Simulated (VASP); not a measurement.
# CrBrO (Pmmn) in VASP: single point with PBEsol+U

Aim: the single point of CrBrO with PBEsol+U.

Program: VASP 6.6.1. These are calculated values, not measurements. Logs are shortened: lines on timing, memory, paths and dates and some standing lists are left out, and cuts for length are marked.

**1. The cell of the first run**

It takes space group Pmmn (No. 59, orthorhombic). Conventional cell: a = 3.232 Å, b = 3.863 Å, c = 8.360 Å, α = 90.00°, β = 90.00°, γ = 90.00°. Within 2.6 Å of Cr (site symmetry mm2) lie 4 O at 1.98 to 2.01 Å and 2 Br at 2.44 Å. Within 3.3 Å of Br (site symmetry mm2) lie 2 Cr at 2.44 Å and 1 O at 2.97 Å and 2 Br at 3.23 Å. O (site symmetry mm2) has 4 Cr at 1.98 to 2.01 Å and 4 O at 2.59 Å within 2.6 Å.

**2. Single point, PBEsol+U, collinear spin, antiferromagnetic start**

File INCAR:

```
SYSTEM = CrBrO
PREC = Accurate
ENCUT = 520
EDIFF = 1E-6
ISMEAR = 0
SIGMA = 0.05
LREAL = .FALSE.
LASPH = .TRUE.
NELM = 150
ALGO = Normal
ISIF = 2
LWAVE = .FALSE.
LCHARG = .TRUE.
ISPIN = 2
MAGMOM = 3 -3 0 0 0 0
LORBIT = 11
LMAXMIX = 4
LDAU = .TRUE.
LDAUTYPE = 2
LDAUL = 2 -1 -1
LDAUU = 3 0 0
LDAUJ = 0 0 0
LDAUPRINT = 1
GGA = PS
LELF = .TRUE.
LVHAR = .TRUE.
NBANDS = 38
```

File KPOINTS:

```
Automatic mesh
0
G
  6 5 3
  0 0 0
```

File POSCAR:

```
CrBrO
1.0
    3.2319999400      0.0000000000      0.0000000000
    0.0000000000      3.8629999300      0.0000000000
    0.0000000000      0.0000000000      8.3599998500
Cr Br O
2 2 2
Direct
    0.5000000000      0.5000000000      0.1020000000
    0.0000000000      0.0000000000      0.8980000000
    0.0000000000      0.5000000000      0.3200000000
    0.5000000000      0.0000000000      0.6800000000
    0.0000000000      0.5000000000      0.9650000000
    0.5000000000      0.0000000000      0.0350000000
```

Potentials or basis: VASP PAW PBE potentials, release 64 (Cr_pv, Br, O).

The run is started by

```bash
$ cat potpaw_PBE.64/Cr_pv/POTCAR potpaw_PBE.64/Br/POTCAR potpaw_PBE.64/O/POTCAR > POTCAR
$ mpirun -np 1 vasp_std > vasp.out
```

OUTCAR:

```text
SYSTEM = CrBrO
   PREC = Accurate
   ENCUT = 520
   EDIFF = 1E-6
   ISMEAR = 0
   LREAL = .FALSE.
   LASPH = .TRUE.
   NELM = 150
   ISIF = 2
   ISPIN = 2
   LORBIT = 11
   GGA = PS

 ion  position               nearest neighbor table
   1  0.500  0.500  0.102-   5 1.98   5 1.98   6 2.01   6 2.01   3 2.44   3 2.44   2 3.04   2 3.04
                             2 3.04   2 3.04
   2  0.000  0.000  0.898-   6 1.98   6 1.98   5 2.01   5 2.01   4 2.44   4 2.44   1 3.04   1 3.04
                             1 3.04   1 3.04
   3  0.000  0.500  0.320-   1 2.44   1 2.44
   4  0.500  0.000  0.680-   2 2.44   2 2.44
   5  0.000  0.500  0.965-   1 1.98   1 1.98   2 2.01   2 2.01
   6  0.500  0.000  0.035-   2 1.98   2 1.98   1 2.01   1 2.01

  LATTYP: Found a simple orthorhombic cell.
 ALAT       =     3.2319999400
 B/A-ratio  =     1.1952351490
 C/A-ratio  =     2.5866336650

  Lattice vectors:

 A1 = (   3.2319999400,   0.0000000000,   0.0000000000)
 A2 = (   0.0000000000,   3.8629999300,   0.0000000000)
 A3 = (   0.0000000000,   0.0000000000,   8.3599998500)

Analysis of symmetry for initial positions (statically):
=====================================================================
 Subroutine PRICEL returns:
 Original cell was already a primitive cell.

 Routine SETGRP: Setting up the symmetry group for a
 simple orthorhombic supercell.

 Subroutine GETGRP returns: Found  8 space group operations
 (whereof  4 operations were pure point group operations)
 out of a pool of  8 trial point group operations.

The static configuration has the point symmetry C_2v.
 The point group associated with its full space group is D_2h.

Analysis of symmetry for dynamics (positions and initial velocities):
=====================================================================
 Subroutine PRICEL returns:
 Original cell was already a primitive cell.

 Routine SETGRP: Setting up the symmetry group for a
 simple orthorhombic supercell.

 Subroutine GETGRP returns: Found  8 space group operations
 (whereof  4 operations were pure point group operations)
 out of a pool of  8 trial point group operations.

The dynamic configuration has the point symmetry C_2v.
 The point group associated with its full space group is D_2h.

Analysis of structural, dynamic, and magnetic symmetry:
=====================================================================
 Subroutine PRICEL returns:
 Original cell was already a primitive cell.

[... 223 lines left out ...]
  o =  0.9426  v =  0.0000  0.0000  0.0000  0.0000  0.0000  1.0000  0.0000  0.0000  0.0000  0.0000      0.0000  0.0000  0.0000  0.0000  0.0000  0.0000  0.0000  0.0000  0.0000  0.0000

 number of electron      49.9999995 magnetization       0.0000000

 Free energy of the ion-electron system (eV)
  ---------------------------------------------------
  ext. energy  EPLUGINS =         0.00000000
  ---------------------------------------------------
  free energy    TOTEN  =       -39.17049637 eV

  energy without entropy =      -39.17049637  energy(sigma->0) =      -39.17049637

 E-fermi :   3.3899     XC(G=0):  -9.9442

 val. band max:        3.0746826529   @ k =   0.0000   0.0000   0.0000
 cond. band min:       4.8737127541   @ k =   0.3333   0.0000   0.0000
 fundamental gap:      1.7990301012
 Fermi energy:         3.3899276975

 spin component 1

 k-point     1 :       0.0000    0.0000    0.0000
  band No.  band energies     occupation
      1     -41.0131      1.00000
      2     -40.9889      1.00000
      3     -40.9293      1.00000
      4     -38.1354      1.00000
      5     -37.9974      1.00000
      6     -37.9098      1.00000
[... 949 lines left out ...]
     36      10.5942      0.00000
     37      10.8252      0.00000
 Fermi energy:         3.3899276975

 spin component 2

 k-point     1 :       0.0000    0.0000    0.0000
  band No.  band energies     occupation
      1     -41.0131      1.00000
      2     -40.9889      1.00000
      3     -40.9293      1.00000
      4     -38.1354      1.00000
      5     -37.9974      1.00000
      6     -37.9098      1.00000
[... 949 lines left out ...]
     36      10.5942      0.00000
     37      10.8252      0.00000
 [bands above 37 left out]

------------------------ aborting loop because EDIFF is reached ----------------------------------------

  FORCE on cell =-STRESS in cart. coord.  units (eV):
  Direction    XX          YY          ZZ          XY          YZ          ZX
  --------------------------------------------------------------------------------------
  -------------------------------------------------------------------------------------
  Total        4.8864268      0.5712032      3.0912686      0.0000000      0.0000000      0.0000000
  in kB       75.0066319      8.7679662     47.4509613      0.0000000      0.0000000      0.0000000
  external PRESSURE =      43.7418531 kB  Pullay stress =       0.0000000 kB

 VOLUME and BASIS-vectors are now :
 -----------------------------------------------------------------------------
  energy-cutoff  :      520.00
  volume of cell :      104.38
      direct lattice vectors                 reciprocal lattice vectors
     3.231999940  0.000000000  0.000000000     0.309405946  0.000000000  0.000000000
     0.000000000  3.862999930  0.000000000     0.000000000  0.258866171  0.000000000
     0.000000000  0.000000000  8.359999850     0.000000000  0.000000000  0.119617227

 POSITION                                       TOTAL-FORCE (eV/Angst)
 -----------------------------------------------------------------------------------
      1.61600      1.93150      0.85272         0.000000      0.000000     -0.286270
      0.00000      0.00000      7.50728         0.000000      0.000000      0.286270
      0.00000      1.93150      2.67520         0.000000      0.000000      0.492725
      1.61600      0.00000      5.68480         0.000000      0.000000     -0.492725
      0.00000      1.93150      8.06740         0.000000      0.000000     -1.322278
      1.61600      0.00000      0.29260         0.000000      0.000000      1.322278
 -----------------------------------------------------------------------------------
    total drift:                                0.000000      0.000000      0.000000

  FREE ENERGIE OF THE ION-ELECTRON SYSTEM (eV)
  ---------------------------------------------------
  free  energy   TOTEN  =       -39.1704963660 eV

  energy  without entropy=      -39.1704963660  energy(sigma->0) =      -39.17049637

 total charge

# of ion       s       p       d       tot
------------------------------------------
    1        0.293   6.334   4.034  10.661
    2        0.293   6.334   4.034  10.661
    3        1.609   3.264   0.026   4.900
    4        1.609   3.264   0.026   4.900
    5        1.553   3.494   0.000   5.046
    6        1.553   3.494   0.000   5.046
--------------------------------------------------
tot          6.910  26.184   8.120  41.213

 magnetization (x)

# of ion       s       p       d       tot
------------------------------------------
    1        0.017   0.033   2.870   2.919
    2       -0.017  -0.033  -2.870  -2.919
    3       -0.001  -0.035   0.005  -0.031
    4        0.001   0.035  -0.005   0.031
    5       -0.000   0.002   0.000   0.002
    6        0.000  -0.002   0.000  -0.002
--------------------------------------------------
tot          0.000   0.000  -0.000  -0.000
```

OSZICAR:

```text
N       E                     dE             d eps       ncg     rms          rms(c)
DAV:   1     0.551302212705E+03    0.55130E+03   -0.25942E+04  3728   0.132E+03
DAV:   2     0.707330383434E+01   -0.54423E+03   -0.51090E+03  3874   0.384E+02
DAV:   3    -0.428509145672E+02   -0.49924E+02   -0.49070E+02  4170   0.124E+02
DAV:   4    -0.438539697383E+02   -0.10031E+01   -0.10009E+01  4150   0.182E+01
DAV:   5    -0.438753727893E+02   -0.21403E-01   -0.21387E-01  5272   0.241E+00    0.272E+01
DAV:   6    -0.394136642087E+02    0.44617E+01   -0.42711E+01  4466   0.549E+01    0.187E+01
DAV:   7    -0.390993270450E+02    0.31434E+00   -0.78115E+00  4278   0.340E+01    0.110E+01
DAV:   8    -0.391987668131E+02   -0.99440E-01   -0.13179E+00  4172   0.550E+00    0.621E+00
DAV:   9    -0.391762974252E+02    0.22469E-01   -0.24366E-01  4854   0.615E+00    0.142E+00
DAV:  10    -0.391690898634E+02    0.72076E-02   -0.91951E-02  4132   0.328E+00    0.314E-01
DAV:  11    -0.391701820540E+02   -0.10922E-02   -0.49206E-03  4704   0.433E-01    0.155E-01
DAV:  12    -0.391704066668E+02   -0.22461E-03   -0.55188E-04  4386   0.244E-01    0.836E-02
DAV:  13    -0.391704841195E+02   -0.77453E-04   -0.12019E-04  4318   0.723E-02    0.448E-02
DAV:  14    -0.391704899392E+02   -0.58197E-05   -0.25392E-05  4634   0.585E-02    0.178E-02
DAV:  15    -0.391704945280E+02   -0.45887E-05   -0.88402E-06  4012   0.275E-02    0.908E-03
DAV:  16    -0.391704962588E+02   -0.17308E-05   -0.30592E-06  3798   0.105E-02    0.289E-03
DAV:  17    -0.391704963660E+02   -0.10728E-06   -0.12754E-07  2676   0.263E-03
   1 F= -.39170496E+02 E0= -.39170496E+02  d E =-.324411E-20  mag=     0.0000
```

Wall time 3 min (1 thread of Intel Xeon Platinum 8259CL at 2.50GHz (Skylake/Cascade Lake), shared host); peak memory 0.32 GiB.

Results:

| Item | Value |
| --- | --- |
| Free energy | -39.1705 eV |
| Pressure | 4.4 GPa |
| Largest force | 1.322 eV/Å |
| Band gap on the k mesh | 1.80 eV (least direct gap 1.93 eV) |
| Net moment | 0.00 μB per cell |
| Site moments | Cr +2.92, -2.92; Br -0.03, +0.03; O +0.00, -0.00 μB |
| Valence electrons inside the program's atomic spheres | Cr 10.66; Br 4.90; O 5.05 |

Forces on the atoms (eV/Å):
```
Cr   0.000  0.000 -0.286
Cr   0.000  0.000  0.286
Br   0.000  0.000  0.493
Br   0.000  0.000 -0.493
O    0.000  0.000 -1.322
O    0.000  0.000  1.322
```

Stress tensor (GPa, compression positive):
```
7.50 0.00 0.00
0.00 0.88 0.00
0.00 0.00 4.75
```

Eigenvalues of the final occupation matrices:
| site | spin | trace | eigenvalues |
| --- | --- | --- | --- |
| site 1 d | 1 | 3.47 | 0.31 0.34 0.93 0.94 0.94 |
| site 1 d | 2 | 0.59 | 0.05 0.06 0.06 0.19 0.23 |
| site 2 d | 1 | 0.59 | 0.05 0.06 0.06 0.19 0.23 |
| site 2 d | 2 | 3.47 | 0.31 0.34 0.93 0.94 0.94 |

Caveat: the cell stands under pressure; the PAW data sets were made with another functional, which shifts forces and pressure a little; an odd mesh through Γ misses points on the zone boundary, where band edges can lie; this functional lacks dispersion, which binds the layers, so the pressure and a relaxed spacing across them are unreliable.
